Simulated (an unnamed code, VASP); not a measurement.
# MoP in two plane-wave programs, part 2 of 2

Aim: how closely do two programs agree when they are given the same cell, functional and k mesh?  The cell comes out of the VASP series on this material, whose earlier steps may have relaxed, scaled or displaced it; both programs get it as it stands.

VASP 6.6.1 and the unnamed code.

So far: The structure; VASP: relaxation of cell and atoms, PBEsol.

## Step 3: unnamed code: relaxation of cell and atoms, PBEsol

Level of this step: the unnamed code beside VASP: Kohn-Sham DFT, plane waves, PBEsol (unnamed code).

The unnamed code runs on its default PAW (the set named soft_2) files.

The same cell, functional, mesh and smearing now go to the unnamed code, which takes its cutoff from its data sets.

File input.yaml:

```yaml
crystal:
  lattice:
    - [3.207962885, 0.0, 0.0]
    - [-1.6039814426, 2.7781773528, 0.0]
    - [0.0, 0.0, 6.3496543933]
  atoms:
    - { symbol: Mo, position: [0.0, 0.0, 0.0], spin: 1.0 }
    - { symbol: Mo, position: [0.0, 0.0, 0.5], spin: -1.0 }
    - { symbol: P, position: [0.3333333333, 0.6666666667, 0.25] }
    - { symbol: P, position: [0.3333333333, 0.6666666667, 0.75] }
hamiltonian:
  xc: pbesol
  pseudopotentials: { kind: paw }
magnetization:
  spin_polarized: true
kpoints:
  mp_grid: { grid: [12, 12, 6] }
scf:
  occupations: { method: gaussian, width: 0.05 }
relax:
  f_tol: 0.01
  max_steps: 60
  cell: { stress_tol: 0.05 }
output:
  forces: true
  stress: true
```

Run with:

```console
> dft run input.yaml --threads 4 --pin off --max-ram 9216MiB --backend cpu --events-out ev --progress --plain --runs-dir out
```

Numbers of over 12 decimals in the logs are rounded to 6 here.

What it wrote:

```text
Engine: dft, x86_64-unknown-linux-gnu
Pseudopotentials: kind: paw
Pseudopotential: Mo, paw, valence charge 14, recommended cutoff 420 eV (normal), Mo.paw
Pseudopotential: P, paw, valence charge 5, recommended cutoff 420 eV (normal), P.paw
Functional definition: PBEsol
  exchange = pbesol_x
  correlation = pbesol_c
Crystal: 4 atoms, lattice volume = 56.590 Å³
Basis set: ecut = 420 eV, 1113 PW (Γ), exchange–correlation on 48×48×90 points (8 copies of the dense FFT grid, shifted against one another)
Bands: 24, of which v1, the nominal top of the filled ones, is band 19 counted from 1 (18 counted from 0)
Symmetry: 12 space group operations
Space group: P-6m2 (ITA 187), of the structure as read, at distance tolerance 3.8e-5 Å
Magnetic group: BNS 187.214 (UNI 1444), of the structure as read, at distance tolerance 3.8e-5 Å
k-points: 76 of 864 (time reversal used)
Non-local potential: Mo, projectors of the file, l = 0: 3, l = 1: 2, l = 2: 2, l = 3: 1
Non-local potential: P, projectors of the file, l = 0: 2, l = 1: 2, l = 2: 2
PAW form: soft (Blöchl's): semilocal exchange-correlation on the pseudo side does not see the compensation charge
PAW frozen core: Mo, regenerated for the run's functional, and the local potential with it (the file was generated under x = pbe(κ = 0.804, μ = 0.219515), c = pbe(β = 0.066725))
PAW frozen core: P, regenerated for the run's functional, and the local potential with it (the file was generated under x = pbe(κ = 0.804, μ = 0.219515), c = pbe(β = 0.066725))
PAW one-centre angular grid: Mo, 590 points (default); XC on 64 Gauss nodes
PAW one-centre angular grid: P, 110 points (default); XC on 64 Gauss nodes
Initial density: superposition of atomic densities (chi_scale 0.1, normalization cell)
Starting moments: Σ|m| = 2 μB on 2 of 4 sites
Starting magnetic order: antiferromagnet; a translation exchanges its spin sublattices: spin-degenerate at every k-point
Initial wavefunctions: pseudopotential atomic-orbital guess
Functional: x = pbesol(κ = 0.804, μ = 0.123457), c = pbesol(β = 0.046)
the translation (0, 0, 0.5) carries every atom to within crystal.symmetry.tolerance of an atom of its element with the starting moment reversed, but both spin channels are solved: the dense FFT box has an odd point count along it
SCF iter   1: F=—  HF=-11280.266395 eV  |F-HF|=—  |Δ(HF+E_count)|=         —  Δρ=4.94e-2 (↑4.94e-2 ↓4.94e-2)  dr2=6.68e0  dr2_m=1.59e-1  M=-0.000 μB ∫|m|=0.774 μB  β_m=0.30  ethr=3.10e-3  ⟨swp⟩=5.8  Hψ=17421  notcnv=0
Mixer restart at iter 1: flushing history
preconditioner: auto → Kerker (q_TF=auto, 2.553 Å⁻¹)  [metal: Δε(μ)=0.036 eV  Ē_g=7.769 eV  σ=0.050 eV  W_gap=0.37  n_scr=22 (ndim 8)  ℏωp=23.2 eV  f_vac=0.000  D(μ)=2.46/eV (n_scr^D=22)]
spin=Collinear: Kerker preconditioning applied to the charge; magnetization (m = ρ↑ − ρ↓) channel mixes plain (no charge-response kernel on spin).
SCF iter   2: F=—  HF=-11278.749961 eV  |F-HF|=—  |Δ(HF+E_count)|=    1.52e0  Δρ=3.30e-2 (↑3.30e-2 ↓3.30e-2)  dr2=2.61e0  dr2_m=9.73e-2  M=-0.000 μB ∫|m|=0.658 μB  β_m=0.55  ethr=3.10e-3  ⟨swp⟩=2.7  Hψ=7576  notcnv=0  defer=118
SCF iter   3: F=—  HF=-11277.872535 eV  |F-HF|=—  |Δ(HF+E_count)|=   8.77e-1  Δρ=8.57e-3 (↑8.57e-3 ↓8.57e-3)  dr2=5.67e-2  dr2_m=1.71e-2  M=0.000 μB ∫|m|=0.331 μB  β_m=0.78  ethr=3.10e-3  ⟨swp⟩=2.8  Hψ=7057  notcnv=0  defer=118
SCF iter   4: F=—  HF=-11278.072225 eV  |F-HF|=—  |Δ(HF+E_count)|=         —  Δρ=3.62e-3 (↑3.62e-3 ↓3.62e-3)  dr2=5.81e-3  dr2_m=5.46e-3  M=-0.000 μB ∫|m|=0.054 μB  β_m=0.78  ethr=1.49e-4  ⟨swp⟩=2.1  Hψ=7873  notcnv=0  defer=112
Mixer restart at iter 4: flushing history
SCF iter   5: F=—  HF=-11278.069678 eV  |F-HF|=—  |Δ(HF+E_count)|=   2.55e-3  Δρ=1.27e-3 (↑1.27e-3 ↓1.27e-3)  dr2=4.84e-4  dr2_m=7.24e-4  M=-0.000 μB ∫|m|=0.022 μB  β_m=0.89  ethr=1.53e-5  ⟨swp⟩=2.0  Hψ=6320  notcnv=0  defer=112
SCF iter   6: F=—  HF=-11278.069461 eV  |F-HF|=—  |Δ(HF+E_count)|=   2.17e-4  Δρ=2.51e-4 (↑2.51e-4 ↓2.51e-4)  dr2=5.68e-5  dr2_m=2.09e-5  M=-0.000 μB ∫|m|=0.004 μB  β_m=0.93  ethr=1.27e-6  ⟨swp⟩=2.0  Hψ=5336  notcnv=0  defer=112
SCF iter   7: F=—  HF=-11278.069460 eV  |F-HF|=—  |Δ(HF+E_count)|=   9.37e-7  Δρ=3.78e-5 (↑3.78e-5 ↓3.78e-5)  dr2=3.64e-6  dr2_m=4.44e-8  M=-0.000 μB ∫|m|=0.000 μB  β_m=0.97  ethr=1.49e-7  ⟨swp⟩=2.0  Hψ=5411  notcnv=0  defer=112
SCF iter   8: F=—  HF=-11278.069460 eV  |F-HF|=—  |Δ(HF+E_count)|=   4.42e-7  Δρ=6.21e-6 (↑6.21e-6 ↓6.21e-6)  dr2=6.78e-8  dr2_m=5.57e-9  M=-0.000 μB ∫|m|=0.000 μB  β_m=0.98  ethr=9.59e-9  ⟨swp⟩=2.0  Hψ=5234  notcnv=0  defer=112
SCF iter   9: F=—  HF=-11278.069460 eV  |F-HF|=—  |Δ(HF+E_count)|=   3.24e-8  Δρ=1.54e-6 (↑1.54e-6 ↓1.53e-6)  dr2=7.47e-9  dr2_m=1.40e-10  M=0.000 μB ∫|m|=0.000 μB  β_m=0.99  ethr=1.78e-10  ⟨swp⟩=2.0  Hψ=5326  notcnv=0  defer=112
SCF iter  10: F=-11278.069460 eV  HF=-11278.069460 eV  |F-HF|=6.46e-10  |Δ(HF+E_count)|=   1.26e-9  Δρ=4.83e-7 (↑4.83e-7 ↓4.80e-7)  dr2=7.30e-10  dr2_m=8.56e-12  M=0.000 μB ∫|m|=0.000 μB  ethr=1.97e-11  ⟨swp⟩=1.8  Hψ=10273  notcnv=0
WARN: the starting moments were not kept: the SCF closed with an absolute magnetisation of 4.4e-6 μB, where they sum to 2 μB in size (2 sites). That is at most 0.1 of that sum. Measured as dr2_m measures the in/out step, that magnetisation stands 1.8e-12 eV from none, at or under the dr2_threshold of 1.0e-7 eV: it is no larger than a step whose dr2_m would equal this threshold. The system may hold no moment; this SCF [...]
SCF 1 converged in 10 iterations: F = -11278.069460 eV  dr2 = 7.30e-10
  greatest PAW one-centre occupation: 0.999 electrons in one spin orbital (limit 2), on the Mo atom at site 0 (counted from 0), in its partial waves of l = 0
relax step   1: F+E_penalty+E_count = -11278.06946010 eV  Δ(F+E_penalty+E_count) = +0.000e0 eV  max|allowed force component| = 8.184e-7 eV/Å  Δτ_max = 0.0000 Å  P = -0.324 GPa  Ω = 56.590 Å³  (10 SCF iters, dr2 threshold 1.00e-7 eV, accepted)
[...]
relax step   2: F+E_penalty+E_count = -11278.06954782 eV  Δ(F+E_penalty+E_count) = -8.772e-5 eV  max|allowed force component| = 6.177e-5 eV/Å  Δτ_max = 0.0000 Å  P = +0.091 GPa  Ω = 56.489 Å³  energy of the carried Pulay correction = +2.199e-5 eV  (6 SCF iters, dr2 threshold 3.41e-7 eV, accepted)
[...]
relax step   3: F+E_penalty+E_count = -11278.06955274 eV  Δ(F+E_penalty+E_count) = -4.920e-6 eV  max|allowed force component| = 7.218e-5 eV/Å  Δτ_max = 0.0000 Å  P = +0.009 GPa  Ω = 56.513 Å³  energy of the carried Pulay correction = +1.688e-5 eV  (6 SCF iters, dr2 threshold 3.64e-8 eV, accepted)
[...]
relax step   4: F+E_penalty+E_count = -11278.06953563 eV  Δ(F+E_penalty+E_count) = +1.710e-5 eV  max|allowed force component| = 3.007e-5 eV/Å  Δτ_max = 0.0000 Å  P = +0.009 GPa  Ω = 56.513 Å³  stress off target by 4.48e-2 GPa  SCF on the basis re-selected at this cell (its energy is not comparable with the rows above)  (6 SCF iters)
basis re-selected at this cell: Δ(F+E_penalty+E_count) = +1.710e-5 eV, ΔP = -0.000 GPa vs the last step (what re-selecting the basis moved, of the pressure what is left beyond the Pulay correction that the steps carried, after the strain that the cell walked since its last selection, with what the two solves' SCF thresholds leave and, on support functions, any second-order correction that the steps lacked; it is no m [...]
SCF converged after 6 iterations
Magnetization: -0.0000 μB (19.0000 up, 19.0000 down)
Absolute magnetization: 0.0000 μB (∫|ρ↑−ρ↓|, with the PAW one-centre terms)
Spin contamination: 0.0000 ħ² per cell (⟨S²⟩ above its minimum at these occupations)
Per-site moments (μB) at R_I (Å): [(-4.435967649559681e-8, 1.005749), (3.703488126519012e-8, 1.005748), (1.5781390685619414e-10, 1.005748), (1.578138993880561e-10, 1.005748)]
Free energy (F): -11278.069536 eV
Harris-Foulkes:  -11278.069536 eV  (|F-HF|=5.46e-12)
Internal energy: -11278.067505 eV  (E = F + TS)
E sigma→0 (E₀):  -11278.068520 eV
Entropy (-TS):   -0.002030 eV (-0.508 meV/atom)
Fermi energy:    17.488077 eV
--- Per-component energies (eV) ---
  E_band       = -116.890099
  E_kinetic    = 1036.599299
  E_local      = -2031.464899  (includes V_loc(G=0)·N_el)
  E_nonlocal   = 357.028611
  E_hartree    = 706.745745
  E_xc         = -492.827626
  E_vxc        = -586.268460  (∫ρ·V_xc dr)
  E_paw        = -7396.545180  (= ΣΔE_a)
  E_vpaw       = -306.276314  (= ΣTr[D̂ρ^β])
  E_aug_tail   = 0.000091  (compensation charges beyond the density's cutoff)
  E_ewald      = -3458.114337
  E_core_change = 0.510791  (= ΣΔE_core)
  E_smearing   = -0.002030  (= −TS)
  E_closure    = -0.000000  (closes the sum)
  Σ components = -11278.069536   (vs F -11278.069536, Δ=0.00e0)
--- Forces (eV/Å), atoms counted from 1 ---
  atom   1  Mo     0.00000000     0.00000000     0.00000000
  atom   2  Mo     0.00000000     0.00000000     0.00000000
  atom   3  P      0.00000000     0.00000000    -0.00003007
  atom   4  P      0.00000000     0.00000000     0.00003007
  max |Σ_I F_I| component: 3.42e-16 eV/Å
--- Stress (GPa, compression-positive) ---
       -0.009469      -0.000000       0.000000
       -0.000000      -0.009469       0.000000
        0.000000       0.000000       0.044781
  P = ⅓ Tr σ = 0.0086 GPa (0.086 kbar)
--- Relaxed structure (3 steps of the walk, 3 accepted, 1 SCFs on fresh bases) ---
  F+E_penalty+E_count = -11278.06953563 eV   max|allowed force component| = 3.007e-5 eV/Å   (the final SCF, on the basis selected at the relaxed cell)
  cell:  # Å, volume = 56.5133 Å³
    - [3.206646, 5.7711398191644383e-11, 0]
    - [-1.603323, 2.777037, 0]
    - [0, 0, 6.346258]
  atoms:
    - { symbol: Mo, position: [0, -2.775557561562891e-17, 0] }
    - { symbol: Mo, position: [0, -2.7755575615628907e-17, 0.5] }
    - { symbol: P, position: [0.333333, 0.666667, 0.250000] }
    - { symbol: P, position: [0.333333, 0.666667, 0.750000] }
```

Wall time 9.8 s (4 threads of Intel Xeon 6975P-C (Granite Rapids), shared host); peak memory 0.6 GiB.

## Step 4: Differences

Known differences besides the PAW data sets themselves: both relaxations stop at a tolerance, which leaves soft axes loose, and VASP keeps its plane-wave basis; the cutoff is 420 eV in the unnamed code and 450 eV in VASP; the unnamed code makes its cores anew for this functional, VASP keeps those of its PBE data sets; the unnamed code adds a Pulay correction to the stress that steers its cell, VASP none. Total energies have different zeros and are not compared.

Both answers:

```csv
quantity,unnamed code,VASP,difference
volume (Å³),56.51,56.59,-0.14 %
"edge a after relaxation, in the typed setting (Å)",3.207,3.208,-0.04 %
"edge c after relaxation, in the typed setting (Å)",6.346,6.350,-0.05 %
```

The walks stopped with 0.01 GPa left in the unnamed code and -0.03 GPa in VASP; each walk ends within a tolerance, so the volume difference is uncertain by about these residues over the bulk modulus, most in soft cells.

## Step 5: unnamed code: relaxation of cell and atoms, PBEsol, DFT+U

The relaxed volume is the usual yardstick between codes: its relative difference is about their pressure difference at one cell divided by the bulk modulus. The cell compared in this pair holds 57.37 Å³, against 56.59 Å³ for the pair before.

The cell comes out of the VASP series on this material, whose earlier steps may have relaxed, scaled or displaced it; both programs get it as it stands.

input.yaml, the sections that differ from step 3:

```yaml
crystal:
  lattice:
    - [3.2145153547, 0.0, 0.0]
    - [-1.6072576774, 2.783851958, 0.0]
    - [0.0, 0.0, 6.411392888]
  atoms:
    - { symbol: Mo, position: [0.0, 0.0, 0.0], spin: 1.0 }
    - { symbol: Mo, position: [0.0, 0.0, 0.5], spin: -1.0 }
    - { symbol: P, position: [0.3333333333, 0.6666666667, 0.25] }
    - { symbol: P, position: [0.3333333333, 0.6666666667, 0.75] }
hamiltonian:
  xc: pbesol
  pseudopotentials: { kind: paw }
  hubbard: { sites: [{ species: Mo, l: d, u_eff: 4.38 }] }
output:
  forces: true
  stress: true
  write_density: true
  write_potential: true
  elf: true
  volumetric_format: npy
# magnetization, kpoints, scf, relax: as in step 3
```

What it wrote:

```text
Mo: projections on atomic orbitals take those of the free atom [Ar 3d10] 4s2 4p6 4d5 5s1, of charge +0.00 (hamiltonian.pseudopotentials.projection_atoms); the dataset's partial waves leave at most 6.0e-6 of an orbital's norm unspanned inside its sphere
[...]
cell:  # Å, volume = 56.1044 Å³
    - [3.190587, 2.865260255711273e-11, 0.0]
    - [-1.595293, 2.763129, 0.0]
    - [0.0, 0.0, 6.363926]
  atoms:
    - { symbol: Mo, position: [0.0, -2.7755575615628914e-17, 0] }
    - { symbol: Mo, position: [0.0, -2.7755575615628914e-17, 0.5] }
    - { symbol: P, position: [0.333333, 0.666667, 0.250000] }
    - { symbol: P, position: [0.333333, 0.666667, 0.750000] }
[key lines of the parts left out:]
SCF converged after 5 iterations
Magnetization: 0.0000 μB (19.0000 up, 19.0000 down)
Free energy (F): -11267.364604 eV
Fermi energy:    17.461011 eV
P = ⅓ Tr σ = -0.0076 GPa (-0.076 kbar)
```

Run time: 41 s. Hardware: 4 threads; peak memory 0.74 GiB; 2.6 min of CPU time.

## Step 6: VASP: relaxation of cell and atoms, PBEsol, DFT+U

The same cell, functional, mesh and smearing now go to VASP, with its own data sets and cutoff.

File INCAR:

```
SYSTEM = MoP
PREC = Accurate
ENCUT = 450
EDIFF = 1E-06
NELM = 100
ISMEAR = 0
SIGMA = 0.05
LREAL = .FALSE.
ALGO = Normal
GGA = PS
NBANDS = 27
ISPIN = 2
MAGMOM = 1 -1 0 0
LDAU = .TRUE.
LDAUTYPE = 2
LDAUL = 2 -1
LDAUU = 4.38 0
LDAUJ = 0 0
LDAUPRINT = 1
LASPH = .TRUE.
LMAXMIX = 4
LORBIT = 11
LWAVE = .FALSE.
LCHARG = .FALSE.
KPAR = 8
IBRION = 2
NSW = 50
ISIF = 3
EDIFFG = -0.006
```

File POSCAR:

```
MoP
1.0
    3.2145153547      0.0000000000      0.0000000000
   -1.6072576774      2.7838519580      0.0000000000
    0.0000000000      0.0000000000      6.4113928880
Mo P
2 2
Direct
    0.0000000000      0.0000000000      0.0000000000
    0.0000000000      0.0000000000      0.5000000000
    0.3333333333      0.6666666667      0.2500000000
    0.3333333333      0.6666666667      0.7500000000
```

File KPOINTS:

```
Automatic mesh
0
Gamma
12 12 6
0 0 0
```

PAW data sets: Mo_sv and P (PBE family, release 64).

Run with:

```console
> mpirun -np 8 vasp_std
```

What it wrote:

```text
[banner, memory and clock lines left out]
running    8 mpi-ranks, on    1 nodes
[...]
[... a notice as in an earlier step ...]

 [... a notice as in an earlier step ...]

 LDA part: xc-table for (Slater+PW92), standard interpolation
 POSCAR, INCAR and KPOINTS ok, starting setup
[...]
entering main loop
       N       E                     dE             d eps       ncg     rms          rms(c)
DAV:   1     0.305307341194E+03    0.30531E+03   -0.19703E+04  8312   0.125E+03
DAV:   2    -0.193152381328E+02   -0.32462E+03   -0.31755E+03  9285   0.377E+02
DAV:   3    -0.297439017152E+02   -0.10429E+02   -0.10220E+02 10455   0.621E+01
DAV:   4    -0.298667979081E+02   -0.12290E+00   -0.12226E+00  9830   0.630E+00
[...]
DAV:  13    -0.276208984535E+02   -0.22458E-04   -0.25950E-05  9209   0.285E-02    0.185E-02
DAV:  14    -0.276209062651E+02   -0.78116E-05   -0.15080E-05  9378   0.206E-02    0.121E-02
DAV:  15    -0.276209068567E+02   -0.59167E-06   -0.16159E-06  5008   0.785E-03
   1 F= -.27620907E+02 E0= -.27619544E+02  d E =-.276209E+02  mag=     0.0000
[...]
reached required accuracy - stopping structural energy minimisation
```

Parts of OUTCAR (step 6):

```text
  Total       -0.0025873     -0.0025873     -0.0058382      0.0000000      0.0000000      0.0000000
  in kB       -0.0722521     -0.0722521     -0.1630326      0.0000000      0.0000000      0.0000000
  external PRESSURE =      -0.1025123 kB  Pullay stress =       0.0000000 kB

 POSITION                                       TOTAL-FORCE (eV/Angst)
 -----------------------------------------------------------------------------------
      0.00000      0.00000      0.00000         0.000000     -0.000000      0.000000
      0.00000      0.00000      3.20570        -0.000000     -0.000000      0.000000
     -0.00000      1.85590      1.60285         0.000000     -0.000000     -0.000000
     -0.00000      1.85590      4.80854        -0.000000      0.000000     -0.000000
 -----------------------------------------------------------------------------------
    total drift:                                0.000000     -0.000000      0.000000

  FREE ENERGIE OF THE ION-ELECTRON SYSTEM (eV)
  ---------------------------------------------------
  free  energy   TOTEN  =       -27.6209068567 eV

  energy  without entropy=      -27.6181802394  energy(sigma->0) =      -27.61954355

 magnetization (x)
# of ion       s       p       d       tot
------------------------------------------
    1        0.000   0.000   0.000   0.000
    2       -0.000  -0.000  -0.000  -0.000
    3        0.000   0.000   0.000   0.000
    4        0.000   0.000   0.000   0.000
--------------------------------------------------
tot          0.000   0.000   0.000   0.000

[... 2 parts as in an earlier step ...]

[... 2 further parts left out ...]
[key lines of the parts left out:]
E-fermi :  11.9773
```

A U on the itinerant d states of such a compound is hard to justify; it moves the bands at the Fermi level.

## Step 7: Comparison

What differs besides the data sets and the points named for the pairs above, as far as they apply: U acts on the PAW sphere in VASP and on atomic orbitals in the unnamed code, so only states and trends compare. Total energies have different zeros and are not compared.

Compared:

| quantity | unnamed code | VASP | difference |
| --- | --- | --- | --- |
| volume (Å³) | 56.10 | 57.37 | -2.21 % |
| edge a after relaxation, in the typed setting (Å) | 3.191 | 3.215 | -0.74 % |
| edge c after relaxation, in the typed setting (Å) | 6.364 | 6.411 | -0.74 % |

The walks stopped with -0.01 GPa left in the unnamed code and -0.01 GPa in VASP; each walk ends within a tolerance, so the volume difference is uncertain by about these residues over the bulk modulus, most in soft cells.

## Step 8: Summary of results

```yaml
difference_in_volume_relaxation_of_cell_and_atoms_pbesol: -0.14 %
difference_in_volume_relaxation_of_cell_and_atoms_pbesol_dft_u: -2.2 %
```

In words: The difference in volume is -2.2 % (relaxation of cell and atoms, PBEsol, DFT+U), beyond the 1.2 % picked in this series as the mark of a large difference, as far as the stopping tolerances let one tell. How closely two codes agree says nothing of how well the functional describes the real material.

[Lines on the potential files, build, host, timing and source positions are cut from VASP's logs without a mark.]

[Logs are printed without paths, hosts, clocks, repeated set-up lines and the standing remarks that a program may print on its own settings, such as how far it seeks lower states.]

[Hosts, paths, dates, database ids (printed as entryN), source tags and the programs' standing remarks are cut or masked in the printed files.]
